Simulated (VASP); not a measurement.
# B4Ir4Pd3 (a cell with a defect) in VASP: a series of runs, part 2 of 2

VASP 6.6.1. Earlier steps stand in the parts before.

### 4 Single point, PBE

The input, INCAR:

```
ALGO     = Fast           # electronic algorithm
EDIFF    = 1E-6           # SCF threshold, eV
ENCUT    = 520            # plane-wave cutoff, eV
GGA      = PE             # functional
ISIF     = 2              # what is computed and relaxed
ISMEAR   = -1             # smearing method
LASPH    = True           # aspherical terms in the spheres
LCHARG   = False          # write CHGCAR
LREAL    = False          # projectors in reciprocal space
LWAVE    = False          # write WAVECAR
NBANDS   = 50             # bands
NELM     = 100            # most SCF steps
PREC     = Accurate       # precision mode
SIGMA    = 0.1            # smearing width, eV
```

The input, KPOINTS:

```
k-points
0
Gamma
  3 3 3
```

The input, POSCAR:

```
B4Ir4Pd3
1.0
    0.0000000000      4.4244870000      3.3399300000
    0.0000000000     -4.4244870000      3.3399300000
    5.1105330000      0.0000000000     -3.3399300000
B Pd Ir
4 3 4
Direct
    0.7090888692      0.3284711840      0.9832277768
    0.3514640678      0.7394591054      0.0261029525
    0.4300828394      0.5398858516      0.4888630990
    0.0617042702      0.9404402682      0.5109510104
    0.8631706126      0.5383810946      0.7279070500
    0.8060135143      0.1424321771      0.2800649169
    1.1732639370      0.1141058922      1.0759288708
    0.6476358588      0.6269559472      0.2748055829
    0.3491483583      0.3726873584      0.7337174029
    0.1337348266      0.6359351947      0.2338531030
    0.4033257868      0.8984281569      0.7643825018
```

Started as:

```bash
> cat potpaw_PBE.64/B/POTCAR potpaw_PBE.64/Pd/POTCAR potpaw_PBE.64/Ir/POTCAR > POTCAR
> mpirun -np 1 vasp_std > vasp.out
```

Run time: 2.9 min. Hardware: 1 thread of Intel Xeon Platinum 8488C (Sapphire Rapids), shared host; peak memory 0.33 GiB.

Results (log left out):

| Item | Value |
| --- | --- |
| Free energy | -79.5870 eV |
| Pressure | -7.4 GPa |
| Largest force | 0.745 eV/Å |
| Band gap on the k mesh | none (metal or under the smearing width) |

Forces in eV/Å, atoms in the order of the input:
```
B   -0.067 -0.053 -0.034
B   -0.013 -0.068  0.029
B   -0.047  0.029  0.004
B   -0.124 -0.019  0.067
Pd  -0.047 -0.075  0.025
Pd  -0.048 -0.080  0.001
Pd   0.614  0.418 -0.059
Ir  -0.022 -0.046  0.019
Ir  -0.059 -0.069 -0.043
Ir  -0.092 -0.007 -0.013
Ir  -0.095 -0.029  0.003
```

Stress tensor (GPa, compression positive):
```
-4.37 -2.37  0.20
-2.37 -8.76  0.70
 0.20  0.70 -8.94
```

Levels at points of the mesh, in eV from the Fermi level:
| k point | band 37 | band 38 | band 39 | band 40 | band 41 | band 42 |
| --- | --- | --- | --- | --- | --- | --- |
| (0.00, 0.00, 0.00) | -0.52 | -0.36 | -0.17 | 0.45 | 0.52 | 1.44 |

Caveat: the k mesh is coarse (spacing up to 0.44 Å⁻¹), so the values aren't converged. Spin-orbit coupling is left out, which matters for the levels of Ir.

### 5 Single point, PBE

The input, INCAR:

```
  ALGO = Normal
  EDIFF = 1E-6
  ENCUT = 520
  GGA = PE
  ISIF = 2
  ISMEAR = -1
  LASPH = T
  LCHARG = F
  LREAL = F
  LWAVE = F
  NBANDS = 50
  NELM = 100
  PREC = Accurate
  SIGMA = 0.1
```

KPOINTS is that of step 4.

The input, POSCAR:

```
B4Ir4Pd3
1.0
    0.0000000000      4.4244870000      3.3399300000
    0.0000000000     -4.4244870000      3.3399300000
    5.1105330000      0.0000000000     -3.3399300000
B Pd Ir
4 3 4
Direct
    0.7047968292      0.3260044404      0.9815514350
    0.3528694799      0.7388016795      0.0292644622
    0.4447160787      0.5530805060      0.5008334747
    0.0654750708      0.9404198950      0.5013796017
    0.8671301534      0.5457279208      0.7326198657
    0.8031710967      0.1437371330      0.2780927156
    1.2271061508      0.1143694651      1.1495560248
    0.6510470158      0.6276061062      0.2735509192
    0.3501090074      0.3749812694      0.7335931497
    0.1346323698      0.6242089015      0.2331913325
    0.3954374484      0.8986076465      0.7640498555
```

Started as:

```bash
> cat potpaw_PBE.64/B/POTCAR potpaw_PBE.64/Pd/POTCAR potpaw_PBE.64/Ir/POTCAR > POTCAR
> mpirun -np 1 vasp_std > vasp.out
```

Run time: 2.7 min. Hardware: 1 thread of Intel Xeon Platinum 8488C (Sapphire Rapids), shared host; peak memory 0.32 GiB.

Results (log left out):

| Item | Value |
| --- | --- |
| Free energy | -79.9781 eV |
| Pressure | -6.5 GPa |
| Largest force | 0.734 eV/Å |
| Band gap on the k mesh | none (metal or under the smearing width) |

Forces on the atoms (eV/Å):
```
B   -0.093 -0.031 -0.026
B   -0.025 -0.035 -0.010
B    0.050 -0.010  0.111
B   -0.164 -0.043  0.100
Pd  -0.032 -0.068  0.045
Pd  -0.074 -0.065 -0.004
Pd   0.617  0.381 -0.115
Ir  -0.056 -0.032  0.008
Ir  -0.081 -0.060 -0.003
Ir  -0.084  0.038 -0.060
Ir  -0.057 -0.075 -0.047
```

Stress tensor (GPa, compression positive):
```
-4.31 -0.93  0.32
-0.93 -7.85  0.30
 0.32  0.30 -7.24
```

Levels at points of the mesh, in eV from the Fermi level:
```
           k point  band 35  band 36  band 37  band 38  band 39  band 40  band 41  band 42  band 43  band 44
(0.00, 0.00, 0.00)    -0.89    -0.71    -0.49    -0.39    -0.17     0.37     0.59     1.48     1.54     1.86
```

Caveat: the k mesh is coarse (spacing up to 0.44 Å⁻¹), so the values aren't converged. Spin-orbit coupling is left out, which matters for the levels of Ir.

### 6 Single point, PBE

The input, INCAR:

```
SYSTEM = B4Ir4Pd3
ALGO = Normal
EDIFF = 1E-6
ENCUT = 520
GGA = PE
ISIF = 2
ISMEAR = -1
LASPH = .TRUE.
LCHARG = .FALSE.
LREAL = .FALSE.
LWAVE = .FALSE.
NBANDS = 50
NELM = 80
PREC = Accurate
SIGMA = 0.1
```

The input, KPOINTS:

```
k-points
0
G
  3 3 3
  0 0 0
```

The input, POSCAR:

```
B4Ir4Pd3
1.0
    0.0000000000      4.4244870000      3.3399300000
    0.0000000000     -4.4244870000      3.3399300000
    5.1105330000      0.0000000000     -3.3399300000
B Pd Ir
4 3 4
Direct
    0.6988840922      0.3210592732      0.9803685839
    0.3482005810      0.7326808609      0.0313298045
    0.4678677061      0.5794917203      0.5233385637
    0.0722187617      0.9453649592      0.4798973023
    0.8710675754      0.5467495245      0.7372731964
    0.8056908380      0.1402665753      0.2742074065
    1.2716322060      0.1158444277      1.2157808197
    0.6556709509      0.6257208120      0.2747104852
    0.3535205838      0.3825510680      0.7380791788
    0.1356714538      0.6078767061      0.2348048628
    0.3839244485      0.9003018274      0.7657713980
```

Potentials or basis: VASP PAW PBE potentials, release 64 (B, Pd, Ir).

Started as:

```bash
> cat potpaw_PBE.64/B/POTCAR potpaw_PBE.64/Pd/POTCAR potpaw_PBE.64/Ir/POTCAR > POTCAR
> mpirun -np 1 vasp_std > vasp.out
```

OUTCAR:

```text
SYSTEM = B4Ir4Pd3
   EDIFF = 1E-6
   ENCUT = 520
   GGA = PE
   ISIF = 2
   ISMEAR = -1
   LASPH = .TRUE.
   LREAL = .FALSE.
   NELM = 80
   PREC = Accurate

 ion  position               nearest neighbor table
   1  0.699  0.321  0.980-  11 2.11  10 2.14   8 2.15   9 2.19   6 2.32   5 2.49
   2  0.348  0.733  0.031-  10 2.12  11 2.15   9 2.18   8 2.22   7 2.28   5 2.33   6 2.43
   3  0.468  0.579  0.523-   9 2.10   8 2.15  10 2.17  11 2.18   5 2.28   7 2.29
   4  0.072  0.945  0.480-   8 2.10   9 2.14  11 2.15  10 2.17   6 2.34   7 2.51
   5  0.871  0.547  0.737-   3 2.28   2 2.33   1 2.49  10 2.76   9 2.76   6 2.81  11 2.89   8 2.91
                             7 3.04   9 3.05   7 3.25
   6  0.806  0.140  0.274-   1 2.32   4 2.34   2 2.43   8 2.75   7 2.75  11 2.77   5 2.81   7 2.82
                            10 2.87   9 2.94   8 3.03
   7  0.272  0.116  0.216-   2 2.28   3 2.29   4 2.51   6 2.75  10 2.76   6 2.82   9 2.85   8 2.86
                            11 2.96  10 3.00   5 3.04   5 3.25
   8  0.656  0.626  0.275-   4 2.10   3 2.15   1 2.15   2 2.22   6 2.75   9 2.76  10 2.78  10 2.78
                             7 2.86   5 2.91   6 3.03
[... 948 lines left out ...]

------------------------ aborting loop because EDIFF is reached ----------------------------------------

  FORCE on cell =-STRESS in cart. coord.  units (eV):
  Direction    XX          YY          ZZ          XY          YZ          ZX
  --------------------------------------------------------------------------------------
  -------------------------------------------------------------------------------------
  Total       -3.9040044     -6.0487375     -5.6025331     -0.7133262     -0.3420757      0.1517137
  in kB      -41.4118280    -64.1621398    -59.4290151     -7.5666266     -3.6285771      1.6093066
  external PRESSURE =     -55.0009943 kB  Pullay stress =       0.0000000 kB

 VOLUME and BASIS-vectors are now :
 -----------------------------------------------------------------------------
  energy-cutoff  :      520.00
  volume of cell :      151.04
      direct lattice vectors                 reciprocal lattice vectors
     0.000000000  4.424487000  3.339930000     0.097837153  0.113007451  0.149703736
     0.000000000 -4.424487000  3.339930000     0.097837153 -0.113007451  0.149703736
     5.110533000  0.000000000 -3.339930000     0.195674306  0.000000000  0.000000000

 POSITION                                       TOTAL-FORCE (eV/Angst)
 -----------------------------------------------------------------------------------
      5.01021      1.67168      0.13218        -0.031926      0.029902      0.010022
      0.16011     -1.70113      3.50543         0.011227      0.000919      0.017839
      2.67454     -0.49388      1.75019         0.001481      0.015139      0.021252
      2.45253     -3.86322      1.79584         0.002964     -0.029241      0.009372
      3.76786      1.43494      2.27297        -0.003697     -0.014370      0.016828
      1.40135      2.94416      2.24360         0.004625     -0.003471     -0.011662
      1.10275      0.68928      0.57345         0.008610      0.001810     -0.008841
      1.40392      0.13251      3.36224         0.018263     -0.004363     -0.015817
      3.77198     -0.12844     -0.00670        -0.017846     -0.001021     -0.019000
      1.19998     -2.08927      1.69917        -0.013773      0.021045     -0.008949
      3.91350     -2.28471      1.73160         0.020072     -0.016350     -0.011044
 -----------------------------------------------------------------------------------
    total drift:                               -0.000025      0.000050     -0.000675

  FREE ENERGIE OF THE ION-ELECTRON SYSTEM (eV)
  ---------------------------------------------------
  free  energy   TOTEN  =       -80.1863926799 eV

  energy  without entropy=      -80.0365710229  energy(sigma->0) =      -80.11148185
```

Run time: 2.7 min. Hardware: 1 thread of Intel Xeon Platinum 8488C (Sapphire Rapids), shared host; peak memory 0.32 GiB.

What came out:

```yaml
Free_energy: -80.1864 eV
Pressure: -5.5 GPa
Largest_force: 0.045 eV/Å
Band_gap_on_the_k_mesh: none (metal or under the smearing width)
```

Forces in eV/Å, atoms in the order of the input:
```
B   -0.032  0.030  0.010
B    0.011  0.001  0.018
B    0.001  0.015  0.021
B    0.003 -0.029  0.009
Pd  -0.004 -0.014  0.017
Pd   0.005 -0.003 -0.012
Pd   0.009  0.002 -0.009
Ir   0.018 -0.004 -0.016
Ir  -0.018 -0.001 -0.019
Ir  -0.014  0.021 -0.009
Ir   0.020 -0.016 -0.011
```

Levels at points of the mesh, in eV from the Fermi level:
```tsv
k point	band 35	band 36	band 37	band 38	band 39	band 40	band 41	band 42	band 43	band 44
(0.00, 0.00, 0.00)	-0.84	-0.69	-0.56	-0.52	-0.07	0.27	0.74	1.53	1.62	1.88
```

Caveat: the k mesh is coarse (spacing up to 0.44 Å⁻¹), so the values aren't converged.
